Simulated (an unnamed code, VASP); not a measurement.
# Cross-check of In2O3 between VASP and the unnamed code, part 2 of 2

Aim: how closely do two programs agree when they are given the same cell, functional and k mesh? The structure shown is the end of the unnamed-code relaxation below.

VASP 6.6.1 and the unnamed code.

So far. Step 3 (VASP: single point, PBEsol, pair 1): The run ends at a pressure of 10.51 GPa, with forces up to 0.0042 eV/Å.

### 5. The unnamed code: relaxation, PBEsol

Level of this step: the unnamed code beside VASP: Kohn-Sham DFT, plane waves, PBEsol (unnamed code).

This run makes the geometry at which the two programs are then compared. The cell compared in this pair holds 123.89 Å³, against 120.67 Å³ for the pair before.

The structure compared here is the end of the unnamed-code relaxation.

File input.yaml:

```yaml
crystal:
  lattice:
    - [2.7562973487, 1.5913490146, 4.845315333]
    - [-2.7562973487, 1.5913490146, 4.845315333]
    - [0.0, -3.1826980341, 4.8453153314]
  atoms:
    - { symbol: In, position: [0.3574280143, 0.3574280143, 0.3574280143] }
    - { symbol: In, position: [0.1425719857, 0.1425719857, 0.1425719857] }
    - { symbol: In, position: [0.6425719857, 0.6425719857, 0.6425719857] }
    - { symbol: In, position: [0.8574280143, 0.8574280143, 0.8574280143] }
    - { symbol: O, position: [0.5458356009, 0.9541643991, 0.25] }
    - { symbol: O, position: [0.25, 0.5458356009, 0.9541643991] }
    - { symbol: O, position: [0.9541643991, 0.25, 0.5458356009] }
    - { symbol: O, position: [0.4541643991, 0.0458356009, 0.75] }
    - { symbol: O, position: [0.75, 0.4541643991, 0.0458356009] }
    - { symbol: O, position: [0.0458356009, 0.75, 0.4541643991] }
kpoints:
  mp_grid: { grid: [6, 6, 6] }
scf:
  occupations: { method: fermi_dirac, width: 0.02 }
hamiltonian:
  xc: pbesol
  pseudopotentials: { kind: paw, paw: { folder: soft_1 }, xc_functional: pbe }
basis:
  ecutwfc: 600
output:
  forces: true
  stress: true
relax:
  f_tol: 0.005
  max_steps: 70
  cell: { stress_tol: 0.02, p_target: 5 }
```

The run is started by

```bash
> dft run input.yaml --threads 4 --pin off --max-ram 10240MiB --backend cpu --events-out ev --progress --plain --runs-dir out
```

Numbers of over 12 decimals in the logs are rounded to 6 here.

The log of the run:

```text
[...]
Crystal: 10 atoms, lattice volume = 127.516 Å³
Basis set: ecut = 600 eV, 4201 PW (Γ), exchange–correlation on 96×96×96 points (8 copies of the dense FFT grid, shifted against one another)
Bands: 54, of which v1, the nominal top of the filled ones, is band 44 counted from 1 (43 counted from 0)
Symmetry: 12 space group operations
[...]
k-points: 32 of 216
[...]
- { symbol: In, position: [0.641746, 0.641746, 0.641746] }
    - { symbol: In, position: [0.858254, 0.858254, 0.858254] }
    - { symbol: O, position: [0.545309, 0.954691, 0.25] }
    - { symbol: O, position: [0.250000, 0.545309, 0.954691] }
    - { symbol: O, position: [0.954691, 0.250000, 0.545309] }
    - { symbol: O, position: [0.454691, 0.045309, 0.750000] }
    - { symbol: O, position: [0.750000, 0.454691, 0.045309] }
    - { symbol: O, position: [0.045309, 0.75, 0.454691] }
[key lines of the parts left out:]
SCF converged after 6 iterations
Free energy (F): -25467.828871 eV
Fermi energy:    9.852455 eV
P = ⅓ Tr σ = 4.9907 GPa (49.907 kbar)
```

Together with a second run for the bands (not shown), it took 36 s on 4 threads of Arm Neoverse V1, shared host.

### 6. VASP: single point, PBEsol, pair 2

The same cell, functional, mesh and smearing now go to VASP, with its own data sets.

File INCAR:

```
SYSTEM = In2O3
PREC = Accurate
ENCUT = 600
EDIFF = 1E-06
NELM = 120
ISMEAR = -1
SIGMA = 0.02
LREAL = .FALSE.
ALGO = Normal
GGA = PS
NBANDS = 54
LORBIT = 11
LWAVE = .FALSE.
LCHARG = .FALSE.
ISIF = 2
LASPH = .TRUE.
GGA_COMPAT = .FALSE.
EFERMI = MIDGAP
KPAR = 2
```

File POSCAR:

```
In2O3
1.0
    2.7378300846      1.5806869347      4.7710679273
   -2.7378300846      1.5806869347      4.7710679273
    0.0000000000     -3.1613738743      4.7710679257
In O
4 6
Direct
    0.3582535766      0.3582535766      0.3582535766
    0.1417464234      0.1417464234      0.1417464234
    0.6417464234      0.6417464234      0.6417464234
    0.8582535766      0.8582535766      0.8582535766
    0.5453094167      0.9546905833      0.2500000000
    0.2500000000      0.5453094167      0.9546905833
    0.9546905833      0.2500000000      0.5453094167
    0.4546905833      0.0453094167      0.7500000000
    0.7500000000      0.4546905833      0.0453094167
    0.0453094167      0.7500000000      0.4546905833
```

File KPOINTS:

```
Automatic mesh
0
Gamma
6 6 6
0 0 0
```

PAW data sets: In_d and O (PBE family, release 64).

The run is started by

```bash
> mpirun -np 2 vasp_std
```

The log of the run:

```text
[banner, memory and clock lines left out]
running    2 mpi-ranks, on    1 nodes
[...]
[... a notice as in an earlier step ...]

 LDA part: xc-table for (Slater+PW92), standard interpolation
 POSCAR, INCAR and KPOINTS ok, starting setup
[...]
entering main loop
       N       E                     dE             d eps       ncg     rms          rms(c)
DAV:   1     0.134143280017E+04    0.13414E+04   -0.45069E+04  3540   0.259E+03
DAV:   2     0.218807182196E+03   -0.11226E+04   -0.10761E+04  3560   0.701E+02
DAV:   3    -0.442495481428E+02   -0.26306E+03   -0.25519E+03  3794   0.290E+02
DAV:   4    -0.677486629660E+02   -0.23499E+02   -0.23287E+02  4720   0.915E+01
[...]
DAV:  12    -0.593309494794E+02   -0.37632E-05   -0.40811E-04  5200   0.165E-01    0.287E-02
DAV:  13    -0.593309451938E+02    0.42856E-05   -0.40708E-05  5210   0.583E-02    0.783E-03
DAV:  14    -0.593309457878E+02   -0.59391E-06   -0.19368E-06  3044   0.100E-02
   1 F= -.59330946E+02 E0= -.59330946E+02  d E =-.133985E-14
```

From OUTCAR (step 6):

```text
  Total        4.2390685      4.2390685      4.1520522      0.0000000      0.0000000      0.0000000
  in kB       54.8228753     54.8228753     53.6975143      0.0000000      0.0000000      0.0000000
  external PRESSURE =      54.4477550 kB  Pullay stress =       0.0000000 kB

 POSITION                                       TOTAL-FORCE (eV/Angst)
 -----------------------------------------------------------------------------------
      0.00000     -0.00000      5.12776        -0.000000     -0.000000      0.008518
      0.00000     -0.00000      2.02885        -0.000000      0.000000     -0.008518
      0.00000     -0.00000      9.18545        -0.000000      0.000000     -0.008518
      0.00000     -0.00000     12.28436        -0.000000     -0.000000      0.008518
     -1.12082      1.58069      8.34937        -0.000597      0.000000      0.000000
     -0.80851     -1.76100      8.34937         0.000299     -0.000517     -0.000000
      1.92932      0.18031      8.34937         0.000299      0.000517      0.000000
      1.12082     -1.58069      5.96383         0.000597      0.000000      0.000000
      0.80851      1.76100      5.96383        -0.000299      0.000517      0.000000
     -1.92932     -0.18031      5.96383        -0.000299     -0.000517     -0.000000
 -----------------------------------------------------------------------------------
    total drift:                                0.000000      0.000000     -0.000000

  FREE ENERGIE OF THE ION-ELECTRON SYSTEM (eV)
  ---------------------------------------------------
  free  energy   TOTEN  =       -59.3309457878 eV

  energy  without entropy=      -59.3309457878  energy(sigma->0) =      -59.33094579

[... 1 part as in an earlier step ...]

[... 2 further parts left out ...]
[key lines of the parts left out:]
E-fermi :   6.3479
```

The run ends at a pressure of 5.44 GPa, with forces up to 0.0085 eV/Å.

### 7. Comparison

The two programs side by side:

```
              quantity  unnamed  VASP  difference
        pressure (GPa)    4.99   5.44       -0.45
gap on the k mesh (eV)   1.285  1.279      +0.006
```

The largest component of a force difference here is 4 meV/Å. A gap on the mesh is an upper bound, since the band edges may lie between its points.

### 8. The unnamed code: relaxation, PBEsol

This run makes the geometry at which the two programs are then compared. The cell compared in this pair holds 130.86 Å³, against 123.89 Å³ for the pair before.

The structure compared here is the end of the unnamed-code relaxation.

input.yaml: that of step 5 with these lines changed.

```diff
@@ -31,2 +31,2 @@
   max_steps: 70
-  cell: { stress_tol: 0.02, p_target: 5 }
+  cell: { stress_tol: 0.02, p_target: -4 }
```

The run is started by

```bash
> dft run input.yaml --threads 4 --pin off --max-ram 10240MiB --backend cpu --events-out ev --progress --plain --runs-dir out
```

The log of the run:

```text
[...]
Crystal: 10 atoms, lattice volume = 127.516 Å³
Basis set: ecut = 600 eV, 4201 PW (Γ), exchange–correlation on 96×96×96 points (8 copies of the dense FFT grid, shifted against one another)
Bands: 54, of which v1, the nominal top of the filled ones, is band 44 counted from 1 (43 counted from 0)
Symmetry: 12 space group operations
[...]
k-points: 32 of 216
[...]
- { symbol: In, position: [0.643191, 0.643191, 0.643191] }
    - { symbol: In, position: [0.856809, 0.856809, 0.856809] }
    - { symbol: O, position: [0.546165, 0.953835, 0.25] }
    - { symbol: O, position: [0.250000, 0.546165, 0.953835] }
    - { symbol: O, position: [0.953835, 0.250000, 0.546165] }
    - { symbol: O, position: [0.453835, 0.046165, 0.75] }
    - { symbol: O, position: [0.750000, 0.453835, 0.046165] }
    - { symbol: O, position: [0.046165, 0.750000, 0.453835] }
[key lines of the parts left out:]
SCF converged after 6 iterations
Free energy (F): -25467.841306 eV
Fermi energy:    8.841389 eV
P = ⅓ Tr σ = -4.0022 GPa (-40.022 kbar)
```

Together with a second run for the bands (not shown), it took 37 s on 4 threads of Arm Neoverse V1, shared host.

### 9. VASP: single point, PBEsol, pair 3

The same cell, functional, mesh and smearing now go to VASP, with its own data sets.

INCAR is that of step 6.

File POSCAR:

```
In2O3
1.0
    2.7742110072      1.6016914701      4.9082651066
   -2.7742110072      1.6016914701      4.9082651066
    0.0000000000     -3.2033829452      4.9082651050
In O
4 6
Direct
    0.3568092622      0.3568092622      0.3568092622
    0.1431907378      0.1431907378      0.1431907378
    0.6431907378      0.6431907378      0.6431907378
    0.8568092622      0.8568092622      0.8568092622
    0.5461647660      0.9538352340      0.2500000000
    0.2500000000      0.5461647660      0.9538352340
    0.9538352340      0.2500000000      0.5461647660
    0.4538352340      0.0461647660      0.7500000000
    0.7500000000      0.4538352340      0.0461647660
    0.0461647660      0.7500000000      0.4538352340
```

KPOINTS is that of step 6.

The run is started by

```bash
> mpirun -np 2 vasp_std
```

The log of the run:

```text
[... set-up lines as in an earlier step ...]
 entering main loop
       N       E                     dE             d eps       ncg     rms          rms(c)
DAV:   1     0.132346436711E+04    0.13235E+04   -0.45036E+04  3480   0.255E+03
DAV:   2     0.215176895210E+03   -0.11083E+04   -0.10637E+04  3582   0.685E+02
DAV:   3    -0.439325658212E+02   -0.25911E+03   -0.25114E+03  3782   0.286E+02
DAV:   4    -0.676340155783E+02   -0.23701E+02   -0.23474E+02  4744   0.896E+01
[...]
DAV:  11    -0.593733781751E+02   -0.35700E-03   -0.15179E-03  4128   0.246E-01    0.796E-02
DAV:  12    -0.593734059272E+02   -0.27752E-04   -0.12364E-04  5020   0.585E-02    0.225E-02
DAV:  13    -0.593734059665E+02   -0.39247E-07   -0.62654E-06  4008   0.159E-02
   1 F= -.59373406E+02 E0= -.59373406E+02  d E =-.431535E-11
```

Parts of OUTCAR (step 9):

```text
  Total       -2.9494180     -2.9494180     -3.0375788      0.0000000      0.0000000      0.0000000
  in kB      -36.1118127    -36.1118127    -37.1912276      0.0000000      0.0000000      0.0000000
  external PRESSURE =     -36.4716177 kB  Pullay stress =       0.0000000 kB

 POSITION                                       TOTAL-FORCE (eV/Angst)
 -----------------------------------------------------------------------------------
      0.00000     -0.00000      5.25394        -0.000000      0.000000     -0.002053
      0.00000     -0.00000      2.10845        -0.000000     -0.000000      0.002053
      0.00000     -0.00000      9.47085        -0.000000     -0.000000      0.002053
      0.00000     -0.00000     12.61634        -0.000000      0.000000     -0.002053
     -1.13096      1.60169      8.58946        -0.001514      0.000000     -0.000000
     -0.82162     -1.78029      8.58946         0.000757     -0.001311     -0.000000
      1.95259      0.17860      8.58946         0.000757      0.001311      0.000000
      1.13096     -1.60169      6.13533         0.001514      0.000000     -0.000000
      0.82162      1.78029      6.13533        -0.000757      0.001311      0.000000
     -1.95259     -0.17860      6.13533        -0.000757     -0.001311     -0.000000
 -----------------------------------------------------------------------------------
    total drift:                                0.000000     -0.000000      0.000000

  FREE ENERGIE OF THE ION-ELECTRON SYSTEM (eV)
  ---------------------------------------------------
  free  energy   TOTEN  =       -59.3734059665 eV

  energy  without entropy=      -59.3734059665  energy(sigma->0) =      -59.37340597

[... 1 part as in an earlier step ...]

[... 2 further parts left out ...]
[key lines of the parts left out:]
E-fermi :   5.5163
```

The run ends at a pressure of -3.65 GPa, with forces up to 0.0021 eV/Å.

### 10. Side by side

The two programs side by side:

```
              quantity  unnamed  VASP  difference
        pressure (GPa)   -4.00  -3.65       -0.36
gap on the k mesh (eV)   0.956  0.950      +0.006
```

A gap on the mesh is an upper bound, since the band edges may lie between its points.

### 11. Results

* difference in gap on the k mesh (single point, PBEsol, pair 1): 0.0058 eV
* difference in pressure (single point, PBEsol, pair 1): -0.51 GPa
* difference in gap on the k mesh (single point, PBEsol, pair 2): 0.0058 eV
* difference in gap on the k mesh (single point, PBEsol, pair 3): 0.0060 eV

What this shows: The difference in pressure is -0.51 GPa (single point, PBEsol, pair 1), within the 1 GPa picked in this series as the mark of a large difference. 2 further pairs of this series are not shown here. How closely two codes agree says nothing of how well the functional describes the real material.

[Lines on the potential files, build, host, timing and source positions are cut from VASP's logs without a mark.]

[Logs are printed without paths, hosts, clocks, repeated set-up lines and the standing remarks that a program may print on its own settings, such as how far it seeks lower states.]

[Hosts, paths, dates, database ids (printed as entryN), source tags and the programs' standing remarks are cut or masked in the printed files.]

[VASP runs that did not converge can be left out without a line of their own.]
